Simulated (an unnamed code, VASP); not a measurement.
# Cross-check of AlAs between VASP and the unnamed code

Wanted: the spread between two codes on one cell, functional and k mesh. The cell is taken from a series of runs on this material, whose earlier steps may have relaxed, scaled, displaced or heated it; both programs get it as it stands.

Method: plane waves, with VASP 6.6.1 beside it; LDA, in the unnamed code.

### 1. The structure

Symmetry: Imm2, No. 44, orthorhombic system. Conventional cell: a = 3.980 Å, b = 4.020 Å, c = 5.601 Å, α = 90.00°, β = 90.00°, γ = 90.00°. Nearest to Al lie 4 As at 2.44 Å. As has 4 Al at 2.44 Å nearest. Farther neighbours are not listed.

Structure file:

```cif
data_structure
_symmetry_space_group_name_H-M 'P 1'
_symmetry_Int_Tables_number 1
_cell_length_a 3.9801
_cell_length_b 3.9801
_cell_length_c 4.0200
_cell_angle_alpha 59.668
_cell_angle_beta 59.668
_cell_angle_gamma 59.990
_cell_volume 44.80
loop_
_atom_site_label
_atom_site_type_symbol
_atom_site_fract_x
_atom_site_fract_y
_atom_site_fract_z
_atom_site_occupancy
Al1 Al 0.99923 0.99923 0.00077 1
As2 As 0.75077 0.75077 0.74923 1
```

### 2. VASP: zone-centre phonons, LDA

Second derivatives magnify differences that forces hide, and they need a tight electronic threshold.

Lines of VASP's logs that name or quote its potential files are left out.

INCAR reads:

```
SYSTEM = AlAs
PREC = Accurate
ENCUT = 500
EDIFF = 1E-08
NELM = 120
ISMEAR = 0
SIGMA = 0.01
LREAL = .FALSE.
ALGO = Normal
GGA = CA
NBANDS = 10
LORBIT = 11
LWAVE = .FALSE.
LCHARG = .FALSE.
ISIF = 2
IBRION = 8
LASPH = .TRUE.
GGA_COMPAT = .FALSE.
EFERMI = MIDGAP
KPAR = 2
```

POSCAR reads:

```
AlAs
1.0
    0.0143144341      2.8282666457      2.8004034945
    2.8282666457      0.0143144341      2.8004034945
    2.8425810797      2.8425810797     -0.0000000001
Al As
1 1
Direct
    0.9992292853      0.9992292853      0.0007707147
    0.7507707147      0.7507707147      0.7492292853
```

KPOINTS reads:

```
Automatic mesh
0
Gamma
12 12 12
0 0 0
```

Potentials, in the order of the species: Al and As (LDA family, release 64).

The run is started by

```console
mpirun -np 2 vasp_std
```

Numbers of over 12 decimals in the logs are rounded to 6 here.

Output:

```text
[banner, memory and clock lines left out]
running    2 mpi-ranks, on    1 nodes
 distrk:  each k-point on    1 cores,    2 groups
 distr:  one band on    1 cores,    1 groups

 POSCAR found type information on POSCAR AlAs
 POSCAR found :  2 types and       2 ions
 LDA part: xc-table for (Slater(with rela. corr.)+CA(PZ))
 , standard interpolation
 POSCAR, INCAR and KPOINTS ok, starting setup
 FFT: planning ... GRIDC
 FFT: planning ... GRID_SOFT
 FFT: planning ... GRID
 WAVECAR not read
 entering main loop
       N       E                     dE             d eps       ncg     rms          rms(c)
DAV:   1     0.125833583854E+02    0.12583E+02   -0.29951E+03  5640   0.584E+02
DAV:   2    -0.989737285165E+01   -0.22481E+02   -0.21616E+02  6980   0.880E+01
DAV:   3    -0.108284817039E+02   -0.93111E+00   -0.92969E+00  7124   0.191E+01
DAV:   4    -0.108343992355E+02   -0.59175E-02   -0.59171E-02  6620   0.177E+00
DAV:   5    -0.108344663256E+02   -0.67090E-04   -0.67090E-04  6778   0.183E-01    0.340E+00
DAV:   6    -0.105758908036E+02    0.25858E+00   -0.42738E-01  5972   0.253E+00    0.192E+00
DAV:   7    -0.105183151748E+02    0.57576E-01   -0.19290E-01  6696   0.180E+00    0.666E-01
DAV:   8    -0.105147511106E+02    0.35641E-02   -0.13669E-02  5974   0.574E-01    0.913E-02
DAV:   9    -0.105147111117E+02    0.39999E-04   -0.75551E-04  6252   0.150E-01    0.418E-02
DAV:  10    -0.105147227419E+02   -0.11630E-04   -0.36262E-05  6182   0.329E-02    0.108E-02
DAV:  11    -0.105147239796E+02   -0.12376E-05   -0.25842E-06  6710   0.956E-03    0.624E-03
DAV:  12    -0.105147236306E+02    0.34892E-06   -0.15208E-06  6052   0.503E-03    0.121E-03
DAV:  13    -0.105147236344E+02   -0.37903E-08   -0.42391E-08  6478   0.138E-03
   1 F= -.10514724E+02 E0= -.10514724E+02  d E =0.000000E+00
 Linear response reoptimize wavefunctions to high precision
DAV:   1    -0.105147236332E+02    0.12244E-08   -0.36681E-09  6096   0.293E-04
DAV:   2    -0.105147236332E+02    0.37517E-11   -0.75775E-11  3084   0.639E-05
 Linear response DOF=           4
 Linear response progress:
  Degree of freedom:   1/  4
       N       E                     dE             d eps       ncg     rms          rms(c)
RMM:   1    -0.710508030089E-02   -0.71051E-02    0.56129E-04 41770   0.542E-01
RMM:   2    -0.593789705357E-02    0.11672E-02   -0.49378E-04 26842   0.134E-01    0.494E-02
RMM:   3    -0.587844448585E-02    0.59453E-04   -0.19426E-05 28916   0.245E-02    0.300E-02
RMM:   4    -0.584646679843E-02    0.31978E-04   -0.11487E-05 28230   0.203E-02    0.223E-03
RMM:   5    -0.583885281850E-02    0.76140E-05   -0.30833E-07 29844   0.292E-03    0.669E-04
RMM:   6    -0.583615545616E-02    0.26974E-05    0.35913E-08 29761   0.841E-04    0.226E-04
RMM:   7    -0.583575014431E-02    0.40531E-06   -0.79462E-09 30052   0.223E-04    0.418E-05
RMM:   8    -0.583572058236E-02    0.29562E-07    0.18449E-08 30432   0.396E-05    0.172E-05
RMM:   9    -0.583572705776E-02   -0.64754E-08    0.24382E-08 30751   0.173E-05    0.249E-06
 first order change of Fermi-energy   0.50925E-05
 force on displaced ion       1 direction 1 :  -9.411   0.065   0.000
 Linear response progress:
  Degree of freedom:   2/  4
       N       E                     dE             d eps       ncg     rms          rms(c)
RMM:   1    -0.694547303903E-02   -0.69455E-02    0.10387E-03 13029   0.536E-01
RMM:   2    -0.589836682681E-02    0.10471E-02   -0.46320E-04  8686   0.132E-01    0.492E-02
RMM:   3    -0.583625819028E-02    0.62109E-04   -0.12337E-05  9261   0.242E-02    0.299E-02
RMM:   4    -0.580052063938E-02    0.35738E-04   -0.92901E-06  9070   0.202E-02    0.213E-03
RMM:   5    -0.579320476646E-02    0.73159E-05   -0.25337E-07  9510   0.282E-03    0.679E-04
RMM:   6    -0.579046452770E-02    0.27402E-05   -0.24080E-08  9502   0.835E-04    0.224E-04
RMM:   7    -0.579007381575E-02    0.39071E-06   -0.11764E-08  9578   0.213E-04    0.456E-05
RMM:   8    -0.579005189794E-02    0.21918E-07   -0.88373E-10  9687   0.393E-05    0.165E-05
RMM:   9    -0.579005476011E-02   -0.28622E-08   -0.48110E-10  9853   0.157E-05    0.322E-06
 first order change of Fermi-energy   0.16890E+00
 force on displaced ion       1 direction 3 :  -0.000  -0.000  -9.352
 Linear response progress:
  Degree of freedom:   3/  4
       N       E                     dE             d eps       ncg     rms          rms(c)
RMM:   1    -0.460675737525E-01   -0.46068E-01    0.85237E-02 40491   0.118E+00
RMM:   2    -0.461338322091E-01   -0.66258E-04   -0.90502E-04 27748   0.200E-01    0.882E-02
RMM:   3    -0.462798211288E-01   -0.14599E-03   -0.78117E-05 28654   0.442E-02    0.498E-02
RMM:   4    -0.466503816860E-01   -0.37056E-03   -0.64723E-05 28160   0.391E-02    0.638E-03
RMM:   5    -0.466437022111E-01    0.66795E-05   -0.19171E-06 29532   0.775E-03    0.219E-03
RMM:   6    -0.466386841348E-01    0.50181E-05   -0.64663E-09 30436   0.112E-03    0.128E-03
RMM:   7    -0.466357020874E-01    0.29820E-05    0.34825E-09 30174   0.366E-04    0.185E-04
RMM:   8    -0.466355774856E-01    0.12460E-06    0.10411E-08 30955   0.846E-05    0.180E-05
RMM:   9    -0.466356071450E-01   -0.29659E-07    0.22284E-08 31193   0.247E-05    0.313E-06
RMM:  10    -0.466356178225E-01   -0.10678E-07    0.24236E-08 31865   0.113E-05    0.222E-06
RMM:  11    -0.466356178941E-01   -0.71616E-10    0.12921E-08 27141   0.907E-06    0.478E-07
 first order change of Fermi-energy   0.52147E-04
 force on displaced ion       2 direction 1 :  -9.412   0.066   0.000
 Linear response progress:
  Degree of freedom:   4/  4
       N       E                     dE             d eps       ncg     rms          rms(c)
RMM:   1    -0.459716213446E-01   -0.45972E-01    0.84397E-02 12777   0.118E+00
RMM:   2    -0.460785750706E-01   -0.10695E-03   -0.89055E-04  8916   0.198E-01    0.873E-02
RMM:   3    -0.462222766454E-01   -0.14370E-03   -0.72974E-05  9211   0.435E-02    0.494E-02
RMM:   4    -0.465880286409E-01   -0.36575E-03   -0.61577E-05  9028   0.385E-02    0.627E-03
RMM:   5    -0.465815128739E-01    0.65158E-05   -0.19500E-06  9458   0.753E-03    0.215E-03
RMM:   6    -0.465764417903E-01    0.50711E-05   -0.39391E-08  9667   0.109E-03    0.125E-03
RMM:   7    -0.465735504764E-01    0.28913E-05   -0.49614E-09  9648   0.359E-04    0.187E-04
RMM:   8    -0.465733836036E-01    0.16687E-06   -0.27027E-09  9872   0.865E-05    0.198E-05
RMM:   9    -0.465733900375E-01   -0.64339E-08   -0.18009E-09  9978   0.246E-05    0.722E-06
 first order change of Fermi-energy  -0.16842E+00
 force on displaced ion       2 direction 3 :  -0.000  -0.000  -9.354
 Linear response finished
```

OUTCAR, selected parts (step 2):

```text
ion  position               nearest neighbor table
   1  0.999  0.999  0.001-   2 2.44   2 2.44   2 2.44   2 2.44
   2  0.751  0.751  0.749-   1 2.44   1 2.44   1 2.44   1 2.44

  LATTYP: Found a body centered orthorhombic cell.
 ALAT       =     3.9795293815
 B/A-ratio  =     1.0101738999
 C/A-ratio  =     1.4074043567

 Subroutine GETGRP returns: Found  4 space group operations
 (whereof  4 operations were pure point group operations)

The static configuration has the point symmetry C_2v.

 Found    280 irreducible k-points:

   k-points           NKPTS =    280   k-points in BZ     NKDIM =    280   number of bands    NBANDS=     10

   dimension x,y,z NGX =    30 NGY =   30 NGZ =   30
   dimension x,y,z NGXF=    60 NGYF=   60 NGZF=   60

   ENCUT  =  500.0 eV  36.75 Ry    6.06 a.u.   7.26  7.26  7.33*2*pi/ulx,y,z

   NELECT =       8.0000    total number of electrons

 k-points in reciprocal lattice and weights: Automatic mesh
   0.00000000  0.00000000  0.00000000       0.001
   0.08333333  0.00000000 -0.00000000       0.002
   0.16666667  0.00000000 -0.00000000       0.002
   0.25000000  0.00000000  0.00000000       0.002
   0.33333333  0.00000000  0.00000000       0.002
   0.41666667  0.00000000  0.00000000       0.002
   0.50000000  0.00000000  0.00000000       0.001
   0.08333333  0.08333333  0.00000000       0.001
   0.16666667  0.08333333  0.00000000       0.002
[...]
0.25000000  0.25000000  0.50000000       0.001
  -0.25000000  0.25000000  0.50000000       0.001

 average (electrostatic) potential at core
       1 -74.2559       2 -52.8964

  Total       -0.0517490     -0.0517490      0.0963232     -0.1515036      0.0000000      0.0000000
  in kB       -1.8506851     -1.8506851      3.4447775     -5.4181772      0.0000000      0.0000000
  external PRESSURE =      -0.0855309 kB  Pullay stress =       0.0000000 kB

  energy-cutoff  :      500.00
  volume of cell :       44.80
      direct lattice vectors                 reciprocal lattice vectors
     0.014314434  2.828266646  2.800403494    -0.177686031  0.177686031  0.178545699
     2.828266646  0.014314434  2.800403494     0.177686031 -0.177686031  0.178545699
     2.842581080  2.842581080 -0.000000000     0.175896478  0.175896478 -0.178545699

 POSITION                                       TOTAL-FORCE (eV/Angst)
 -----------------------------------------------------------------------------------
      2.84258      2.84258      5.59649        -0.000000     -0.000000     -0.001694
      4.26387      4.26387      4.20492         0.000000      0.000000      0.001694
 -----------------------------------------------------------------------------------
    total drift:                               -0.000000     -0.000000     -0.000014

 Eigenvectors and eigenvalues of the dynamical matrix
 ----------------------------------------------------

   1 f  =   10.805488 THz    67.892887 2PiTHz  360.432299 cm-1    44.687890 meV
             X         Y         Z           dx          dy          dz
      2.842581  2.842581  5.596490     0.606298   -0.606298    0.000000
      4.263872  4.263872  4.204922    -0.363872    0.363872   -0.000000

   2 f  =   10.734302 THz    67.445607 2PiTHz  358.057767 cm-1    44.393485 meV
             X         Y         Z           dx          dy          dz
      2.842581  2.842581  5.596490     0.000000    0.000000    0.857430
      4.263872  4.263872  4.204922    -0.000000   -0.000000   -0.514601

   3 f  =   10.730824 THz    67.423756 2PiTHz  357.941763 cm-1    44.379103 meV
             X         Y         Z           dx          dy          dz
      2.842581  2.842581  5.596490     0.606308    0.606308   -0.000000
      4.263872  4.263872  4.204922    -0.363854   -0.363854    0.000000

   4 f/i=    0.000105 THz     0.000658 2PiTHz    0.003496 cm-1     0.000433 meV
             X         Y         Z           dx          dy          dz
      2.842581  2.842581  5.596490     0.363854    0.363854    0.000000
      4.263872  4.263872  4.204922     0.606309    0.606308    0.000000

   5 f/i=    0.000423 THz     0.002660 2PiTHz    0.014121 cm-1     0.001751 meV
             X         Y         Z           dx          dy          dz
      2.842581  2.842581  5.596490    -0.363872    0.363872    0.000000
      4.263872  4.263872  4.204922    -0.606298    0.606298    0.000000

   6 f/i=    0.000524 THz     0.003291 2PiTHz    0.017471 cm-1     0.002166 meV
             X         Y         Z           dx          dy          dz
      2.842581  2.842581  5.596490    -0.000000    0.000000   -0.514601
      4.263872  4.263872  4.204922    -0.000000    0.000000   -0.857430

 ELASTIC MODULI CONTR FROM IONIC RELAXATION (kBar)
 Direction    XX          YY          ZZ          XY          YZ          ZX
 --------------------------------------------------------------------------------
 XX          -0.1150     -0.1150     -0.2280      5.2856      0.0000     -0.0000
 YY          -0.1150     -0.1150     -0.2280      5.2856     -0.0000      0.0000
 ZZ          -0.2280     -0.2280     -0.4521     10.4808      0.0000      0.0000
 XY           5.2856      5.2856     10.4808   -242.9923      0.0000      0.0000
 YZ           0.0000     -0.0000      0.0000      0.0000   -241.5371     10.8637
 ZX          -0.0000      0.0000      0.0000      0.0000     10.8637   -232.7862
 --------------------------------------------------------------------------------
```

(Continued in part 2 of 2.)

[Lines on the potential files, build, host, timing and source positions are cut from VASP's logs without a mark.]

[Logs are printed without paths, hosts, clocks, repeated set-up lines and the standing remarks that a program may print on its own settings, such as how far it seeks lower states.]

[Hosts, paths, dates, database ids (printed as entryN), source tags and the programs' standing remarks are cut or masked in the printed files.]

[VASP runs that did not converge can be left out without a line of their own.]
